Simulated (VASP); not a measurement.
# SmClO: what each functional gives, and what it costs, part 6 of 12

Aim: the band gap of SmClO at many levels of theory on one cell, with the cost of each. The start is a cell from a database of measured crystal structures.

VASP 6.6.1, plane waves and PAW; the level of theory is named at each step.

Still holding for the runs below: DFT+U on an f shell has many metastable occupations, and no search among them was made.

So far. Step 5 (Magnetic order: antiferromagnetic, q = (1/2, 1/2, 1/2)): The energy lies -0.1 meV an atom from the first pattern. The run ends antiferromagnetic with a largest moment of 4.92 μB, and the mesh shows a gap of 2.30 eV.

The database entry behind the starting cell differs from later determinations by our own check (rounded inner coordinates), so it need not match the best structure at ambient conditions.

## Step 6: Magnetic order: antiferromagnetic, q = (1/2, 1/2, 0)

Level of this step: PBEsol, DFT+U (Sm f 6 eV), spin-polarised from an antiferromagnetic start; plane waves and PAW (Sm, Cl, O) (VASP).

Next, a pattern with opposite moments, which needs a doubled cell; q is given in the reciprocal vectors of the primitive cell.

The input, INCAR:

```
SYSTEM = SmClO
PREC = Accurate
ENCUT = 520
EDIFF = 1E-06
NELM = 150
ISMEAR = -1
SIGMA = 0.05
LREAL = .FALSE.
ALGO = Normal
GGA = PS
NBANDS = 77
ISPIN = 2
MAGMOM = 5 -5 5 -5 0 0 0 0 0 0 0 0
LDAU = .TRUE.
LDAUTYPE = 2
LDAUL = 3 -1 -1
LDAUU = 6 0 0
LDAUJ = 0 0 0
LDAUPRINT = 1
LASPH = .TRUE.
LMAXMIX = 6
AMIX = 0.2
BMIX = 1E-04
AMIX_MAG = 0.8
BMIX_MAG = 1E-04
LORBIT = 11
LWAVE = .FALSE.
LCHARG = .FALSE.
KPAR = 8
ISIF = 2
```

The input, POSCAR:

```
SmClO
1.0
    7.9640000000      0.0000000000      0.0000000000
    3.9820000000      3.9820000000      0.0000000000
    0.0000000000      0.0000000000      6.7210000000
Sm Cl O
4 4 4
Direct
    0.7500000000      0.5000000000      0.1700000000
    0.2500000000      0.5000000000      0.1700000000
    0.2500000000      0.0000000000      0.8300000000
    0.7500000000      0.0000000000      0.8300000000
    0.7500000000      0.5000000000      0.6300000000
    0.2500000000      0.5000000000      0.6300000000
    0.2500000000      0.0000000000      0.3700000000
    0.7500000000      0.0000000000      0.3700000000
    0.0000000000      0.0000000000      0.0000000000
    0.5000000000      0.0000000000      0.0000000000
    0.0000000000      0.5000000000      0.0000000000
    0.5000000000      0.5000000000      0.0000000000
```

The input, KPOINTS:

```
Automatic mesh
0
Gamma
6 6 4
0 0 0
```

PAW data sets: Sm, Cl and O (PBE family, release 64).

Command:

```bash
$ mpirun -np 8 vasp_std
```

Log:

```text
[... set-up lines as in an earlier step ...]
 entering main loop
       N       E                     dE             d eps       ncg     rms          rms(c)
DAV:   1     0.190884968376E+04    0.19088E+04   -0.31841E+04 21812   0.612E+03
DAV:   2     0.690567379133E+03   -0.12183E+04   -0.11029E+04 23590   0.140E+03
DAV:   3     0.150824635640E+03   -0.53974E+03   -0.45622E+03 20682   0.416E+02
DAV:   4    -0.307069136313E+02   -0.18153E+03   -0.16409E+03 24808   0.241E+02
DAV:   5    -0.720996355865E+02   -0.41393E+02   -0.39933E+02 29015   0.135E+02    0.431E+02
DAV:   6    -0.815061963644E+02   -0.94066E+01   -0.82902E+01 29533   0.973E+01    0.382E+02
DAV:   7    -0.894788611443E+02   -0.79727E+01   -0.35414E+01 29552   0.117E+02    0.257E+02
DAV:   8    -0.931918508355E+02   -0.37130E+01   -0.22905E+01 29568   0.591E+01    0.207E+02
DAV:   9    -0.931892070794E+02    0.26438E-02   -0.98093E+00 29568   0.272E+01    0.115E+02
DAV:  10    -0.939104955647E+02   -0.72129E+00   -0.28695E+00 29568   0.176E+01    0.749E+01
DAV:  11    -0.948447368491E+02   -0.93424E+00   -0.83489E-01 29568   0.346E+01    0.767E+01
DAV:  12    -0.956181735951E+02   -0.77344E+00   -0.11303E+00 29152   0.413E+01    0.304E+01
DAV:  13    -0.965745123929E+02   -0.95634E+00   -0.14653E+00 28576   0.309E+01    0.730E+01
DAV:  14    -0.967971751788E+02   -0.22266E+00   -0.16097E+00 29552   0.781E+00    0.183E+01
DAV:  15    -0.968742275525E+02   -0.77052E-01   -0.54699E-01 29568   0.646E+00    0.137E+01
DAV:  16    -0.968976308373E+02   -0.23403E-01   -0.15855E-01 29568   0.404E+00    0.114E+01
DAV:  17    -0.969170429001E+02   -0.19412E-01   -0.85111E-02 29568   0.465E+00    0.921E+00
DAV:  18    -0.969337433065E+02   -0.16700E-01   -0.43803E-02 29568   0.403E+00    0.110E+01
DAV:  19    -0.969438457253E+02   -0.10102E-01   -0.15408E-02 29536   0.404E+00    0.858E+00
DAV:  20    -0.969515273675E+02   -0.76816E-02   -0.23770E-02 29568   0.350E+00    0.290E+00
DAV:  21    -0.969558837724E+02   -0.43564E-02   -0.32663E-02 29488   0.864E-01    0.223E+00
DAV:  22    -0.969566768638E+02   -0.79309E-03   -0.11223E-02 29544   0.651E-01    0.255E+00
DAV:  23    -0.969561861732E+02    0.49069E-03   -0.28397E-03 29552   0.452E-01    0.325E+00
DAV:  24    -0.969571314311E+02   -0.94526E-03   -0.76432E-04 29472   0.451E-01    0.273E+00
DAV:  25    -0.969589456207E+02   -0.18142E-02   -0.31012E-04 29216   0.787E-01    0.235E+00
DAV:  26    -0.969637654311E+02   -0.48198E-02   -0.11320E-03 25360   0.247E+00    0.150E+00
DAV:  27    -0.969691436718E+02   -0.53782E-02   -0.27056E-03 25660   0.376E+00    0.878E-01
DAV:  28    -0.969704683495E+02   -0.13247E-02   -0.33215E-03 29408   0.101E+00    0.140E+00
DAV:  29    -0.969706108992E+02   -0.14255E-03   -0.22001E-03 29232   0.292E-01    0.123E+00
DAV:  30    -0.969706570503E+02   -0.46151E-04   -0.51345E-04 29496   0.157E-01    0.127E+00
[...]
DAV:  68    -0.969739470381E+02    0.78062E-04   -0.31797E-05 27016   0.616E-02    0.150E+00
DAV:  69    -0.969738760805E+02    0.70958E-04   -0.57268E-05 26448   0.151E-01    0.144E+00
DAV:  70    -0.969738497032E+02    0.26377E-04   -0.64342E-05 29550   0.859E-02    0.145E+00
DAV:  71    -0.969739134537E+02   -0.63750E-04   -0.20822E-05 23072   0.140E-01    0.156E+00
DAV:  72    -0.969739180471E+02   -0.45934E-05   -0.18907E-05 22056   0.274E-02    0.158E+00
DAV:  73    -0.969738577816E+02    0.60265E-04   -0.27620E-05 22592   0.611E-02    0.154E+00
DAV:  74    -0.969738513257E+02    0.64559E-05   -0.29595E-05 26456   0.172E-01    0.149E+00
DAV:  75    -0.969738298234E+02    0.21502E-04   -0.37733E-05 25936   0.669E-02    0.144E+00
DAV:  76    -0.969738221842E+02    0.76392E-05   -0.15736E-05 21024   0.411E-02    0.142E+00
DAV:  77    -0.969737724517E+02    0.49733E-04   -0.11425E-04 27944   0.141E-01    0.132E+00
DAV:  78    -0.969737724373E+02    0.14361E-07   -0.71080E-05 26864   0.371E-02    0.132E+00
DAV:  79    -0.969737733791E+02   -0.94185E-06   -0.84367E-06 20104   0.268E-02
   1 F= -.96973773E+02 E0= -.96973773E+02  d E =-.182749E-09  mag=     0.0000
```

Run time: 19 min. Hardware: 8 MPI ranks of Intel Xeon 6975P-C (Granite Rapids), shared host; peak memory 10 GiB.

OUTCAR, selected parts (step 6):

```text
   k-points           NKPTS =     48   k-points in BZ     NKDIM =     48   number of bands    NBANDS=     77

   ENCUT  =  520.0 eV  38.22 Ry    6.18 a.u.  14.81 10.47 12.50*2*pi/ulx,y,z

   NELECT =     116.0000    total number of electrons

atom =   1  type =  1  l = 3

 onsite density matrix

spin component  1

  0.9932  0.0000  0.0011  0.0000 -0.0000  0.0000  0.0000
  0.0000  0.9937  0.0000  0.0037  0.0000 -0.0000  0.0000
  0.0011  0.0000  0.9931 -0.0000  0.0001  0.0000  0.0000
  0.0000  0.0037 -0.0000  0.0250 -0.0000 -0.0000 -0.0000
 -0.0000  0.0000  0.0001 -0.0000  0.9931 -0.0000 -0.0011
  0.0000 -0.0000  0.0000 -0.0000 -0.0000  0.0381 -0.0000
  0.0000  0.0000  0.0000 -0.0000 -0.0011 -0.0000  0.9932

spin component  2

  0.0088 -0.0000  0.0013 -0.0000 -0.0000  0.0000 -0.0000
 -0.0000  0.0070 -0.0000  0.0001 -0.0000  0.0000  0.0000
  0.0013 -0.0000  0.0051 -0.0000 -0.0000 -0.0000  0.0000
 -0.0000  0.0001 -0.0000  0.0118 -0.0000 -0.0000  0.0000
 -0.0000 -0.0000 -0.0000 -0.0000  0.0051 -0.0000 -0.0013
  0.0000  0.0000 -0.0000 -0.0000 -0.0000  0.0197 -0.0000
 -0.0000  0.0000  0.0000  0.0000 -0.0013 -0.0000  0.0088

 occupancies and eigenvectors

  o =  0.0047  v =  0.0000  0.0000  0.0000  0.0000  0.0000  0.0000  0.0000  0.2047 -0.0000 -0.6768 -0.0000 -0.6768 -0.0000 -0.2047      0.0000  0.0000  0.0000  0.0000  0.0000  0.0000  0.0000  0.0000  0.0000  0.0000  0.0000  0.0000  0.0000  0.0000
  o =  0.0047  v =  0.0000  0.0000  0.0000  0.0000  0.0000  0.0000  0.0000 -0.2126 -0.0000  0.6744 -0.0000 -0.6744  0.0000 -0.2126      0.0000  0.0000  0.0000  0.0000  0.0000  0.0000  0.0000  0.0000  0.0000  0.0000  0.0000  0.0000  0.0000  0.0000
  o =  0.0070  v =  0.0000  0.0000  0.0000  0.0000  0.0000  0.0000  0.0000 -0.0000 -0.9999 -0.0000  0.0150  0.0000  0.0000 -0.0000      0.0000  0.0000  0.0000  0.0000  0.0000  0.0000  0.0000  0.0000  0.0000  0.0000  0.0000  0.0000  0.0000  0.0000
  o =  0.0092  v =  0.0000  0.0000  0.0000  0.0000  0.0000  0.0000  0.0000 -0.6744  0.0000 -0.2126  0.0000  0.2126  0.0000 -0.6744      0.0000  0.0000  0.0000  0.0000  0.0000  0.0000  0.0000  0.0000  0.0000  0.0000  0.0000  0.0000  0.0000  0.0000
  o =  0.0092  v =  0.0000  0.0000  0.0000  0.0000  0.0000  0.0000  0.0000  0.6768  0.0000  0.2047  0.0000  0.2047 -0.0000 -0.6768      0.0000  0.0000  0.0000  0.0000  0.0000  0.0000  0.0000  0.0000  0.0000  0.0000  0.0000  0.0000  0.0000  0.0000
  o =  0.0118  v =  0.0000  0.0000  0.0000  0.0000  0.0000  0.0000  0.0000  0.0000 -0.0150  0.0000 -0.9999 -0.0000 -0.0000 -0.0000      0.0000  0.0000  0.0000  0.0000  0.0000  0.0000  0.0000  0.0000  0.0000  0.0000  0.0000  0.0000  0.0000  0.0000
  o =  0.0197  v =  0.0000  0.0000  0.0000  0.0000  0.0000  0.0000  0.0000  0.0000  0.0000 -0.0000 -0.0000 -0.0000  1.0000 -0.0000      0.0000  0.0000  0.0000  0.0000  0.0000  0.0000  0.0000  0.0000  0.0000  0.0000  0.0000  0.0000  0.0000  0.0000
  o =  0.0250  v =  0.0000  0.0038  0.0000 -1.0000  0.0000 -0.0000 -0.0000  0.0000  0.0000  0.0000  0.0000  0.0000  0.0000  0.0000      0.0000  0.0000  0.0000  0.0000  0.0000  0.0000  0.0000  0.0000  0.0000  0.0000  0.0000  0.0000  0.0000  0.0000
  o =  0.0381  v = -0.0000  0.0000 -0.0000 -0.0000 -0.0000  1.0000  0.0000  0.0000  0.0000  0.0000  0.0000  0.0000  0.0000  0.0000      0.0000  0.0000  0.0000  0.0000  0.0000  0.0000  0.0000  0.0000  0.0000  0.0000  0.0000  0.0000  0.0000  0.0000
  o =  0.9919  v =  0.4741  0.0000 -0.5246  0.0000  0.5246 -0.0000  0.4741  0.0000  0.0000  0.0000  0.0000  0.0000  0.0000  0.0000      0.0000  0.0000  0.0000  0.0000  0.0000  0.0000  0.0000  0.0000  0.0000  0.0000  0.0000  0.0000  0.0000  0.0000
  o =  0.9921  v = -0.4993  0.0000  0.5007  0.0000  0.5007 -0.0000  0.4993  0.0000  0.0000  0.0000  0.0000  0.0000  0.0000  0.0000      0.0000  0.0000  0.0000  0.0000  0.0000  0.0000  0.0000  0.0000  0.0000  0.0000  0.0000  0.0000  0.0000  0.0000
[...]
o =  0.0197  v = -0.0000  0.0000  0.0000  0.0000  0.0000 -1.0000  0.0000  0.0000  0.0000  0.0000  0.0000  0.0000  0.0000  0.0000      0.0000  0.0000  0.0000  0.0000  0.0000  0.0000  0.0000  0.0000  0.0000  0.0000  0.0000  0.0000  0.0000  0.0000
  o =  0.0250  v =  0.0000  0.0000  0.0000  0.0000  0.0000  0.0000  0.0000 -0.0000  0.0038  0.0000 -1.0000  0.0000 -0.0000 -0.0000      0.0000  0.0000  0.0000  0.0000  0.0000  0.0000  0.0000  0.0000  0.0000  0.0000  0.0000  0.0000  0.0000  0.0000
  o =  0.0381  v =  0.0000  0.0000  0.0000  0.0000  0.0000  0.0000  0.0000  0.0000 -0.0000 -0.0000  0.0000 -0.0000 -1.0000  0.0000      0.0000  0.0000  0.0000  0.0000  0.0000  0.0000  0.0000  0.0000  0.0000  0.0000  0.0000  0.0000  0.0000  0.0000
  o =  0.9919  v =  0.0000  0.0000  0.0000  0.0000  0.0000  0.0000  0.0000  0.4741  0.0000 -0.5246  0.0000  0.5246 -0.0000  0.4741      0.0000  0.0000  0.0000  0.0000  0.0000  0.0000  0.0000  0.0000  0.0000  0.0000  0.0000  0.0000  0.0000  0.0000
  o =  0.9921  v =  0.0000  0.0000  0.0000  0.0000  0.0000  0.0000  0.0000 -0.4993 -0.0000  0.5007 -0.0000  0.5007 -0.0000  0.4993      0.0000  0.0000  0.0000  0.0000  0.0000  0.0000  0.0000  0.0000  0.0000  0.0000  0.0000  0.0000  0.0000  0.0000
  o =  0.9937  v =  0.0000  0.0000  0.0000  0.0000  0.0000  0.0000  0.0000  0.0000 -1.0000  0.0000 -0.0038  0.0000 -0.0000  0.0000      0.0000  0.0000  0.0000  0.0000  0.0000  0.0000  0.0000  0.0000  0.0000  0.0000  0.0000  0.0000  0.0000  0.0000
  o =  0.9943  v =  0.0000  0.0000  0.0000  0.0000  0.0000  0.0000  0.0000  0.5246  0.0000  0.4741  0.0000 -0.4741 -0.0000  0.5246      0.0000  0.0000  0.0000  0.0000  0.0000  0.0000  0.0000  0.0000  0.0000  0.0000  0.0000  0.0000  0.0000  0.0000
  o =  0.9943  v =  0.0000  0.0000  0.0000  0.0000  0.0000  0.0000  0.0000  0.5007  0.0000  0.4993  0.0000  0.4993  0.0000 -0.5007      0.0000  0.0000  0.0000  0.0000  0.0000  0.0000  0.0000  0.0000  0.0000  0.0000  0.0000  0.0000  0.0000  0.0000

 E-fermi :   3.3167

 spin component 1
 k-point     1 :       0.0000    0.0000    0.0000
  band No.  band energies     occupation
    ...
     54       1.6685      1.00000
     55       1.9459      1.00000
     56       1.9485      1.00000
     57       2.2353      1.00000
     58       2.2379      1.00000
     59       4.5536      0.00000
     60       4.5674      0.00000
     61       4.8962      0.00000
     62       4.9462      0.00000
     63       6.9867      0.00000
    ...

 k-point     2 :       0.1667    0.0000    0.0000
  band No.  band energies     occupation
    ...
     54       1.6325      1.00000
     55       1.8725      1.00000
     56       1.9431      1.00000
     57       1.9714      1.00000
     58       2.2187      1.00000
     59       4.5585      0.00000
     60       4.5850      0.00000
     61       4.9160      0.00000
     62       4.9460      0.00000
     63       7.0641      0.00000
    ...

  Total       -1.2880836     -1.2880836     -0.6406705      0.0961468      0.0000000      0.0000000
  in kB       -9.6825162     -9.6825162     -4.8159160      0.7227346      0.0000000      0.0000000
  external PRESSURE =      -8.0603161 kB  Pullay stress =       0.0000000 kB

 POSITION                                       TOTAL-FORCE (eV/Angst)
 -----------------------------------------------------------------------------------
      7.96400      1.99100      1.14257         0.000000     -0.000000      0.440384
      3.98200      1.99100      1.14257         0.000000     -0.000000      0.440384
      1.99100      0.00000      5.57843         0.000000     -0.000000     -0.440384
      5.97300      0.00000      5.57843         0.000000     -0.000000     -0.440384
      7.96400      1.99100      4.23423        -0.000000     -0.000000     -0.076345
      3.98200      1.99100      4.23423        -0.000000     -0.000000     -0.076345
      1.99100      0.00000      2.48677         0.000000     -0.000000      0.076345
      5.97300      0.00000      2.48677         0.000000     -0.000000      0.076345
      0.00000      0.00000      0.00000         0.000000      0.000000      0.000000
      3.98200      0.00000      0.00000        -0.000000      0.000000      0.000000
      1.99100      1.99100      0.00000        -0.000000     -0.000000     -0.000000
      5.97300      1.99100      0.00000         0.000000     -0.000000     -0.000000
 -----------------------------------------------------------------------------------
    total drift:                               -0.000000      0.000000     -0.000000

  FREE ENERGIE OF THE ION-ELECTRON SYSTEM (eV)
  ---------------------------------------------------
  free  energy   TOTEN  =       -96.9737733791 eV

  energy  without entropy=      -96.9737733790  energy(sigma->0) =      -96.97377338

[... 4 parts as in an earlier step ...]

[... 12 further parts left out ...]
```

Numbers from this step:

| Item | Value |
| --- | --- |
| electronic steps | 79 |
| irreducible k points | 48 |
| free energy (TOTEN) | -96.9738 eV |
| Fermi energy | 3.317 eV |
| pressure | -0.8060 GPa |
| conduction bottom at k | 0, 0, 0.5 |
| gap on the k-mesh | 2.285 eV |
| least direct gap on the k-mesh | 2.316 eV |

Force by atom:

```
atom  x (eV/Å)  y (eV/Å)  z (eV/Å)   size
 Sm1     0.000     0.000     0.440  0.440
 Sm2     0.000     0.000     0.440  0.440
 Sm3     0.000     0.000    -0.440  0.440
 Sm4     0.000     0.000    -0.440  0.440
 Cl5     0.000     0.000    -0.076  0.076
 Cl6     0.000     0.000    -0.076  0.076
 Cl7     0.000     0.000     0.076  0.076
 Cl8     0.000     0.000     0.076  0.076
  O9     0.000     0.000     0.000  0.000
 O10     0.000     0.000     0.000  0.000
 O11     0.000     0.000     0.000  0.000
 O12     0.000     0.000     0.000  0.000
```

The energy lies -0.1 meV an atom from the first pattern. The run ends antiferromagnetic with a largest moment of 4.92 μB, and the mesh shows a gap of 2.28 eV.

## Step 7: The orders side by side

This step: collinear orders at PBEsol, DFT+U (Sm f 6 eV); plane waves and PAW (VASP 6.6.1).

No new run; the numbers come from the runs before.

Patterns, by row:

```csv
start,atoms,energy less that of the first (meV/atom),largest site moment (μB),end state
ferromagnetic,6,0,4.92,ferromagnetic
antiferromagnetic within the cell,6,0.3,4.92,antiferromagnetic
"antiferromagnetic, q = (0, 0, 1/2)",12,0.2,4.92,antiferromagnetic
"antiferromagnetic, q = (1/2, 1/2, 1/2)",12,-0.1,4.92,antiferromagnetic
"antiferromagnetic, q = (1/2, 1/2, 0)",12,-0.1,4.92,antiferromagnetic
```

The session goes on in this state: ferromagnetic. It is not the lowest: another run lies 0.13 meV an atom lower. Differences this small don't decide the order on unrelaxed cells. The search used PBEsol + U; the runs below name their own level.

(Continued in part 7 of 12.)

[Lines on the potential files, build, host, timing and source positions are cut from VASP's logs without a mark.]

[Logs are printed without paths, hosts, clocks, repeated set-up lines and the standing remarks that a program may print on its own settings, such as how far it seeks lower states.]

[Hosts, paths, dates, database ids (printed as entryN), source tags and the programs' standing remarks are cut or masked in the printed files.]

[A measured line is paired with the nearest computed mode of its activity, which favours agreement.]

[In band tables of VASP the shares of atoms and orbitals are scaled to a sum of 1 inside the atoms' spheres.]
